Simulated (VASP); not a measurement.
# A VASP study of ZrSi2W (PBEsol + D3): structure first, properties next

Wanted: the relaxed cell of ZrSi2W and its properties. The steps: rough relaxation of the start cell, relaxing cell and atoms (PBEsol + D3), density, ELF and potential (PBEsol + D3), bands along the symmetry lines (PBEsol + D3), total and projected DOS (PBEsol + D3), band structure (PBEsol + D3 + SOC), volume scan with PBEsol + D3, fit for PBEsol + D3 and band structure (PBEsol + D3) with a changed input. The cell is invented: it takes the structure of a Materials Project entry for ZrWC2 (space group 166 there), with some of its atoms replaced by other elements, volume scaled by an estimate. It may not be a known or stable phase.

Program: VASP 6.6.1. Level of theory: PBEsol with D3; plane waves and PAW (W, Zr_sv, Si), in the first sound run; inputs show where later runs differ. Results are calculated unless marked as measured.

The structure was built from a prototype and need not be the compound's stable phase.

## 1. The structure

Before any relaxation, the start is as follows. Symmetry: R-3m, No. 166, trigonal system. Conventional cell: a = 3.413 Å, b = 3.413 Å, c = 16.798 Å, α = 90.00°, β = 90.00°, γ = 120.00°. Nearest to W lie 6 Si at 2.36 Å. Nearest to Zr lie 6 Si at 2.48 Å. Si has 3 W at 2.36 Å and 3 Zr at 2.48 Å nearest. It derives from ZrWC2. It takes the structure of a Materials Project entry for ZrWC2 (space group 166 there), with some of its atoms replaced by other elements, volume scaled by an estimate. Farther neighbours are not listed.

## 2. Rough relaxation of the start cell

The start is only an estimate, so a cheap relaxation brings it near a minimum before any careful run. PBEsol restores the gradient expansion of exchange and is tuned for the cells of solids. A dispersion term adds the long-range attraction that semilocal functionals lack. D3 makes the C6 coefficients depend on coordination; zero damping switches the term off at short range.

File INCAR:

```
SYSTEM = ZrSi2W
PREC = Normal
ENCUT = 400
EDIFF = 1E-05
NELM = 60
ISMEAR = -1
SIGMA = 0.05
LREAL = .FALSE.
ALGO = Fast
GGA = PS
IVDW = 11
NBANDS = 19
LORBIT = 11
LWAVE = .FALSE.
LCHARG = .FALSE.
KPAR = 2
IBRION = 2
NSW = 40
ISIF = 3
EDIFFG = -0.04
```

File POSCAR:

```
ZrSi2W
1.0
    1.7064670000      0.9852290000      5.5992830000
   -1.7064670000      0.9852290000      5.5992830000
    0.0000000000     -1.9704590000      5.5992830000
W Zr Si
1 1 2
Direct
    0.5000000000      0.5000000000      0.5000000000
    0.0000000000      0.0000000000      0.0000000000
    0.2435780000      0.2435780000      0.2435780000
    0.7564220000      0.7564220000      0.7564220000
```

File KPOINTS:

```
Automatic mesh
0
Gamma
6 6 6
0 0 0
```

The projector-augmented-wave data sets are W, Zr_sv and Si (PBE family, release 64).

On the command line:

```bash
mpirun -np 2 vasp_std
```

What it wrote:

```text
[banner, memory and clock lines left out]
running    2 mpi-ranks, on    1 nodes
 distrk:  each k-point on    1 cores,    2 groups
 distr:  one band on    1 cores,    1 groups

 POSCAR found type information on POSCAR W ZrSi
 POSCAR found :  3 types and       4 ions
|                                                                             |
|               ----> ADVICE to this user running VASP <----                  |
|                                                                             |
|     You enforced a specific xc type in the INCAR file but a different       |
|     [... a line on the potential file left out ...]
|     I HOPE YOU KNOW WHAT YOU ARE DOING!                                     |
|                                                                             |

 LDA part: xc-table for (Slater+PW92), standard interpolation
 POSCAR, INCAR and KPOINTS ok, starting setup
 FFT: planning ... GRIDC
 FFT: planning ... GRID_SOFT
 FFT: planning ... GRID
 WAVECAR not read
 entering main loop
       N       E                     dE             d eps       ncg     rms          rms(c)
DAV:   1     0.124408177687E+03    0.12441E+03   -0.11265E+04  1216   0.106E+03
DAV:   2    -0.275688724745E+02   -0.15198E+03   -0.14812E+03  1461   0.291E+02
DAV:   3    -0.355566251425E+02   -0.79878E+01   -0.78133E+01  2130   0.542E+01
DAV:   4    -0.356904520162E+02   -0.13383E+00   -0.13326E+00  1596   0.653E+00
DAV:   5    -0.356937678550E+02   -0.33158E-02   -0.33145E-02  1852   0.919E-01    0.386E+01
RMM:   6    -0.338188781139E+02    0.18749E+01   -0.40594E+00  1235   0.110E+01    0.145E+01
RMM:   7    -0.337440670363E+02    0.74811E-01   -0.25570E+00  1375   0.836E+00    0.793E+00
RMM:   8    -0.337354833554E+02    0.85837E-02   -0.47826E-01  1470   0.428E+00    0.280E+00
RMM:   9    -0.337075762728E+02    0.27907E-01   -0.23302E-01  1288   0.346E+00    0.303E+00
RMM:  10    -0.337062956508E+02    0.12806E-02   -0.42843E-02  1530   0.134E+00    0.115E+00
RMM:  11    -0.337046475036E+02    0.16481E-02   -0.38984E-02  1414   0.104E+00    0.418E-01
RMM:  12    -0.337036732627E+02    0.97424E-03   -0.81126E-03  1416   0.725E-01    0.156E-01
RMM:  13    -0.337040271701E+02   -0.35391E-03   -0.40118E-03  1725   0.275E-01    0.138E-01
RMM:  14    -0.337041604323E+02   -0.13326E-03   -0.10155E-03  1654   0.125E-01    0.182E-01
RMM:  15    -0.337041554797E+02    0.49525E-05   -0.26182E-04  1520   0.705E-02    0.104E-01
RMM:  16    -0.337041501299E+02    0.53498E-05   -0.99993E-05  1347   0.450E-02
   1 F= -.35075368E+02 E0= -.35068961E+02  d E =-.350754E+02
 curvature:   0.00 expect dE= 0.000E+00 dE for cont linesearch  0.000E+00
 trial: gam= 0.00000 g(F)=  0.276E-01 g(S)=  0.708E+01 ort = 0.000E+00 (trialstep = 0.100E+01)
 search vector abs. value=  0.710E+01
 bond charge predicted
       N       E                     dE             d eps       ncg     rms          rms(c)
DAV:   1    -0.680297196241E+02   -0.34326E+02   -0.83541E+02  1280   0.215E+02    0.118E+02
RMM:   2    -0.742641158265E+02   -0.62344E+01   -0.10537E+02  1319   0.703E+01    0.651E+01
RMM:   3    -0.384350443564E+02    0.35829E+02   -0.70025E+01  1458   0.330E+01    0.423E+01
RMM:   4    -0.345727412930E+02    0.38623E+01   -0.91587E+00  1465   0.144E+01    0.323E+01
RMM:   5    -0.326620692772E+02    0.19107E+01   -0.58433E+00  1459   0.960E+00    0.205E+01
RMM:   6    -0.327533245611E+02   -0.91255E-01   -0.17184E+00  1551   0.640E+00    0.122E+01
RMM:   7    -0.328050327936E+02   -0.51708E-01   -0.12586E+00  1552   0.474E+00    0.204E+00
RMM:   8    -0.328703477501E+02   -0.65315E-01   -0.14357E+00  1647   0.415E+00    0.239E+00
RMM:   9    -0.329527111984E+02   -0.82363E-01   -0.40071E-01  1765   0.205E+00    0.314E+00
RMM:  10    -0.329097076437E+02    0.43004E-01   -0.94008E-02  1769   0.105E+00    0.308E+00
RMM:  11    -0.327732883401E+02    0.13642E+00   -0.12730E-01  1570   0.136E+00    0.148E+00
RMM:  12    -0.327373859338E+02    0.35902E-01   -0.10089E-01  1575   0.107E+00    0.769E-01
RMM:  13    -0.327399538648E+02   -0.25679E-02   -0.13671E-02  1756   0.458E-01    0.760E-01
RMM:  14    -0.327363437447E+02    0.36101E-02   -0.71438E-03  1784   0.341E-01    0.550E-01
RMM:  15    -0.327324749221E+02    0.38688E-02   -0.11966E-02  1676   0.461E-01    0.132E-01
RMM:  16    -0.327325742616E+02   -0.99339E-04   -0.27362E-03  1793   0.222E-01    0.910E-02
RMM:  17    -0.327324399872E+02    0.13427E-03    0.56280E-04  1715   0.109E-01    0.547E-02
RMM:  18    -0.327323647851E+02    0.75202E-04    0.32693E-04  1579   0.735E-02    0.589E-02
RMM:  19    -0.327320436681E+02    0.32112E-03    0.14812E-03  1552   0.769E-02    0.257E-02
RMM:  20    -0.327319052904E+02    0.13838E-03    0.60489E-04  1371   0.532E-02    0.223E-02
RMM:  21    -0.327316198118E+02    0.28548E-03    0.20707E-03  1025   0.401E-02    0.133E-02
RMM:  22    -0.327314616782E+02    0.15813E-03    0.75878E-04  1094   0.382E-02    0.300E-03
RMM:  23    -0.327311217074E+02    0.33997E-03    0.25620E-03   921   0.324E-02    0.276E-03
RMM:  24    -0.327309475830E+02    0.17412E-03    0.84172E-04   800   0.281E-02    0.279E-03
RMM:  25    -0.327305510209E+02    0.39656E-03    0.30153E-03   701   0.263E-02    0.321E-03
RMM:  26    -0.327303661288E+02    0.18489E-03    0.82890E-04   649   0.252E-02    0.332E-03
RMM:  27    -0.327299258569E+02    0.44027E-03    0.33363E-03   588   0.244E-02    0.271E-03
RMM:  28    -0.327297437686E+02    0.18209E-03    0.68191E-04   567   0.246E-02    0.287E-03
RMM:  29    -0.327292829456E+02    0.46082E-03    0.34362E-03   547   0.243E-02    0.290E-03
RMM:  30    -0.327291236488E+02    0.15930E-03    0.34556E-04   544   0.244E-02    0.293E-03
[...]
RMM:  49    -0.327269369081E+02    0.11170E-03   -0.37748E-04   451   0.264E-02    0.413E-03
RMM:  50    -0.327270212346E+02   -0.84326E-04   -0.23882E-03   490   0.266E-02    0.422E-03
RMM:  51    -0.327269199370E+02    0.10130E-03   -0.48694E-04   467   0.264E-02    0.415E-03
RMM:  52    -0.327270002489E+02   -0.80312E-04   -0.23498E-03   524   0.266E-02    0.382E-03
RMM:  53    -0.327269071134E+02    0.93136E-04   -0.57387E-04   470   0.265E-02    0.385E-03
RMM:  54    -0.327269847529E+02   -0.77640E-04   -0.23238E-03   479   0.262E-02    0.393E-03
RMM:  55    -0.327268977845E+02    0.86968E-04   -0.63805E-04   427   0.259E-02    0.384E-03
RMM:  56    -0.327269720541E+02   -0.74270E-04   -0.22919E-03   462   0.263E-02    0.389E-03
RMM:  57    -0.327268909810E+02    0.81073E-04   -0.70122E-04   488   0.263E-02    0.389E-03
RMM:  58    -0.327269620823E+02   -0.71101E-04   -0.22594E-03   443   0.259E-02    0.388E-03
RMM:  59    -0.327268854843E+02    0.76598E-04   -0.74859E-04   464   0.264E-02    0.386E-03
RMM:  60    -0.327269542076E+02   -0.68723E-04   -0.22361E-03   441   0.260E-02
|                                                                             |
|           W    W    AA    RRRRR   N    N  II  N    N   GGGG   !!!           |
|           W    W   A  A   R    R  NN   N  II  NN   N  G    G  !!!           |
|           W    W  A    A  R    R  N N  N  II  N N  N  G       !!!           |
|           W WW W  AAAAAA  RRRRR   N  N N  II  N  N N  G  GGG   !            |
|           WW  WW  A    A  R   R   N   NN  II  N   NN  G    G                |
|           W    W  A    A  R    R  N    N  II  N    N   GGGG   !!!           |
|                                                                             |
|     The electronic self-consistency was not achieved in the given           |
|     number of steps (NELM). The forces and other quantities evaluated       |
|     might not be reliable so examine the results carefully. If you find     |
|     spurious results, we suggest increasing NELM, if you were close to      |
|     convergence or switching to a different ALGO or adjusting the           |
|     density mixing parameters otherwise.                                    |
|                                                                             |

   2 F= -.33658558E+02 E0= -.33650541E+02  d E =0.141681E+01
[...]
WARNING in EDDRMM: call to ZHEGV failed, returncode =   8  4     12
[... from here on, the cycles between the ionic steps are left out ...]
   3 F= -.36169559E+02 E0= -.36162762E+02  d E =-.109419E+01
   4 F= -.36180493E+02 E0= -.36173747E+02  d E =-.110513E+01
   5 F= -.36180791E+02 E0= -.36174056E+02  d E =-.110542E+01
[...]
WARNING in EDDRMM: call to ZHEGV failed, returncode =   8  4      7
   6 F= -.36191362E+02 E0= -.36184377E+02  d E =-.105714E-01
 trial-energy change:   -0.010571  1 .order   -0.010599   -0.015173   -0.006024
 step:   1.4383(harm=  1.4383)  dis= 0.02785  next Energy=   -36.193373 (dE=-0.126E-01)
 bond charge predicted
       N       E                     dE             d eps       ncg     rms          rms(c)
DAV:   1    -0.350561267564E+02   -0.48133E-02   -0.12142E-01  1338   0.230E+00    0.386E-01
RMM:   2    -0.350555557545E+02    0.57100E-03   -0.56595E-03  1291   0.513E-01    0.323E-01
RMM:   3    -0.350550788421E+02    0.47691E-03   -0.89485E-04  1358   0.238E-01    0.136E-01
RMM:   4    -0.350550358172E+02    0.43025E-04   -0.50537E-04  1469   0.149E-01    0.531E-02
RMM:   5    -0.350550513248E+02   -0.15508E-04   -0.16120E-04  1458   0.684E-02    0.181E-02
RMM:   6    -0.350550546678E+02   -0.33430E-05   -0.47332E-05  1113   0.324E-02
   7 F= -.36193443E+02 E0= -.36186357E+02  d E =-.126523E-01
 curvature:  -0.72 expect dE=-0.260E-03 dE for cont linesearch -0.369E-05
 trial: gam= 0.00368 g(F)=  0.160E-04 g(S)=  0.345E-03 ort = 0.300E-03 (trialstep = 0.981E+00)
 search vector abs. value=  0.363E-03
 reached required accuracy - stopping structural energy minimisation
```

Wall time 3.9 min (2 MPI ranks of AMD EPYC 7R43, shared host); peak memory 0.32 GiB; 7.8 min of CPU time.

The logs omit lines about the potential files and the build; timing stands in the text.

OUTCAR, selected parts (step 2):

```text
ion  position               nearest neighbor table
   1  0.500  0.500  0.500-   3 2.36   3 2.36   4 2.36   4 2.36   3 2.36   4 2.36   2 3.42   2 3.42
                             2 3.42   2 3.42   2 3.42   2 3.42
   2  0.000  0.000  0.000-   4 2.48   4 2.48   3 2.48   3 2.48   4 2.48   3 2.48   1 3.42   1 3.42
                             1 3.42   1 3.42   1 3.42   1 3.42
   3  0.244  0.244  0.244-   1 2.36   1 2.36   1 2.36   2 2.48   2 2.48   2 2.48
   4  0.756  0.756  0.756-   1 2.36   1 2.36   1 2.36   2 2.48   2 2.48   2 2.48

  LATTYP: Found a trigonal (rhomboedric) cell.
 ALAT       =     5.9358803828
 COS(alpha) =     0.8347065725

 Subroutine GETGRP returns: Found 12 space group operations
 (whereof 12 operations were pure point group operations)

The static configuration has the point symmetry D_3d.

 Found     32 irreducible k-points:

   k-points           NKPTS =     32   k-points in BZ     NKDIM =     32   number of bands    NBANDS=     19

   dimension x,y,z NGX =    30 NGY =   30 NGZ =   30
   dimension x,y,z NGXF=    60 NGYF=   60 NGZF=   60

   ENCUT  =  400.0 eV  29.40 Ry    5.42 a.u.   9.68  9.68  9.68*2*pi/ulx,y,z

   NELECT =      26.0000    total number of electrons

 k-points in reciprocal lattice and weights: Automatic mesh
   0.00000000  0.00000000  0.00000000       0.005
   0.16666667 -0.00000000  0.00000000       0.028
   0.33333333 -0.00000000  0.00000000       0.028
   0.50000000  0.00000000  0.00000000       0.014
   0.16666667  0.16666667  0.00000000       0.028
   0.33333333  0.16666667  0.00000000       0.056
   0.50000000  0.16666667 -0.00000000       0.056
  -0.33333333  0.16666667 -0.00000000       0.056
  -0.16666667  0.16666667  0.00000000       0.028
[...]
-0.33333333  0.50000000  0.33333333       0.028
   0.50000000  0.50000000  0.50000000       0.005

 Edisp (eV)   -1.14004

 average (electrostatic) potential at core
       1 -36.4995       2 -74.4147       3 -79.6008       4 -79.6008

 E-fermi :   9.0666

 k-point     1 :       0.0000    0.0000    0.0000
  band No.  band energies     occupation
    ...
     10       7.6105      2.00000
     11       7.6105      2.00000
     12       7.9019      2.00000
     13       8.8138      1.98733
     14       8.8138      1.98733
     15      11.0567      0.00000
     16      11.0567      0.00000
     17      11.5163      0.00000
     18      11.5163      0.00000
     19      11.7152      0.00000

 k-point     2 :       0.1667   -0.0000    0.0000
  band No.  band energies     occupation
    ...
     10       6.8267      2.00000
     11       7.3837      2.00000
     12       7.4882      2.00000
     13       8.1672      2.00000
     14       8.9942      1.61936
     15      10.5617      0.00000
     16      10.6981      0.00000
     17      11.3942      0.00000
     18      11.6914      0.00000
     19      12.4614      0.00000

 k-point     3 :       0.3333   -0.0000    0.0000
  band No.  band energies     occupation
    ...
      9       5.2232      2.00000
     10       6.1354      2.00000
     11       6.3836      2.00000
     12       7.1208      2.00000
     13       8.6081      1.99979
     14       9.3813      0.00369
     15       9.5617      0.00010
     16      11.1042      0.00000
     17      11.2555      0.00000
     18      12.3096      0.00000
    ...

 Edisp (eV)   -1.13839

  Total       0.07368     0.07368    -0.13312     0.00000     0.00000     0.00000
  in kB       1.76524     1.76524    -3.18930     0.00000     0.00000     0.00000
  external pressure =        0.11 kB  Pullay stress =        0.00 kB

  energy-cutoff  :      400.00
  volume of cell :       66.88
      direct lattice vectors                 reciprocal lattice vectors
     1.812742971  1.046587452  5.874978145     0.275825094  0.159247665  0.056737810
    -1.812742971  1.046587452  5.874978145    -0.275825094  0.159247665  0.056737810
    -0.000000000 -2.093176015  5.874978153     0.000000000 -0.318495329  0.056737780

 POSITION                                       TOTAL-FORCE (eV/Angst)
 -----------------------------------------------------------------------------------
     -0.00000     -0.00000      8.81247        -0.000000      0.000000     -0.000000
     -0.00000     -0.00000      0.00000        -0.000000      0.000000      0.000000
     -0.00000     -0.00000      4.27678        -0.000000     -0.000000      0.012889
     -0.00000     -0.00000     13.34816         0.000000      0.000000     -0.012889
 -----------------------------------------------------------------------------------
    total drift:                               -0.000000     -0.000000      0.000000

  FREE ENERGIE OF THE ION-ELECTRON SYSTEM (eV)
  ---------------------------------------------------
  free  energy   TOTEN  =       -36.1934431668 eV

  energy  without entropy=      -36.1792718203  energy(sigma->0) =      -36.18635749

 reached required accuracy - stopping structural energy minimisation

 total charge
# of ion       s       p       d       tot
------------------------------------------
    1        0.584   0.567   4.325   5.476
    2        2.153   5.980   1.784   9.918
    3        0.790   0.988   0.000   1.778
    4        0.790   0.988   0.000   1.778
--------------------------------------------------
tot          4.317   8.524   6.109  18.950

[... 3 further parts left out ...]
```

CONTCAR:

```
ZrSi2W
   1.00000000000000
     1.8127429709579335    1.0465874517285219    5.8749781447199902
    -1.8127429709579335    1.0465874517285219    5.8749781447199902
    -0.0000000000000000   -2.0931760151236252    5.8749781533291028
  W               Zr              Si
     1     1     2
Direct
     0.5000000000000000    0.5000000000000000    0.5000000000000000
     0.0000000000000000    0.0000000000000000    0.0000000000000000
     0.2426550129007303    0.2426550129007303    0.2426550129651249
     0.7573449870992696    0.7573449870992696    0.7573449870348752
```

The k-mesh is coarse for a metal. In some ionic steps the electronic loop met its limit (NELM), so the energies of those steps, and differences from them, are uncertain. This relaxation is a rough one on cheap settings, only to bring the start near its minimum. The PAW data sets were made with PBE, which is usual practice but a small mismatch for other functionals. After so large a change of volume the plane waves of the start cell no longer fit, so the final stress carries a basis-set error. Dispersion corrections of this kind ignore metallic screening and tend to overbind metals. The data set W keeps the semicore shell frozen, which is cheaper and a little less accurate. The run keeps the 12 symmetry operations of its start, so it cannot find a distortion of lower symmetry.

Relaxation path:

```csv
step,energy less that of the first step (eV),largest force (eV/Å),pressure (GPa),volume (Å³)
1,0.0000,0.5345,39.64,56.48
2,1.4168,0.9740,-27.02,90.13
3,-1.0942,0.4737,-2.93,67.87
4,-1.1051,0.4148,-0.42,66.86
5,-1.1054,0.4017,0.14,66.64
6,-1.1160,0.1480,0.06,66.78
7,-1.1181,0.0129,0.01,66.88
```

```csv
"conventional cell, symmetrised",before,after,change
a (Å),3.413,3.625,+6.2 %
b (Å),3.413,3.625,+6.2 %
c (Å),16.798,17.625,+4.9 %
volume (Å³/atom),14.12,16.72,+18.4 %
```

The atoms that moved most (Å, as changes of fractional coordinates times the final cell):

```csv
atom,dx,dy,dz,length
Si3,0.000,0.000,-0.016,0.016
Si4,0.000,0.000,0.016,0.016
```

Final coordinates:

```
W Zr Si
1.0
     1.81274    1.04659    5.87498
    -1.81274    1.04659    5.87498
     0.00000   -2.09318    5.87498
W Zr Si
1 1 2
Direct
  0.50000 0.50000 0.50000
  0.00000 0.00000 0.00000
  0.24266 0.24266 0.24266
  0.75734 0.75734 0.75734
```

Numbers from this step:

- electrons: 26
- bands: 19
- irreducible k-points: 32
- symmetry operations: 12
- free energy (TOTEN): -36.19 eV
- energy at zero smearing: -36.19 eV
- Fermi energy: 9.067 eV
- pressure: 0.01137 GPa
- metallic, judged on the points sampled: yes
- SCF cycles over all ionic steps: 119

It ends with a largest force of 0.013 eV/Å and a pressure of 0.01 GPa.

[end of part 1 of 6]

[Lines on the potential files, build, host, timing and source positions are cut from VASP's logs without a mark.]

[Logs are printed without paths, hosts, clocks, repeated set-up lines and the standing remarks that a program may print on its own settings, such as how far it seeks lower states.]

[Hosts, paths, dates, database ids (printed as entryN), source tags and the programs' standing remarks are cut or masked in the printed files.]

[A measured line is paired with the nearest computed mode of its activity, which favours agreement.]

[In band tables of VASP the shares of atoms and orbitals are scaled to a sum of 1 inside the atoms' spheres.]
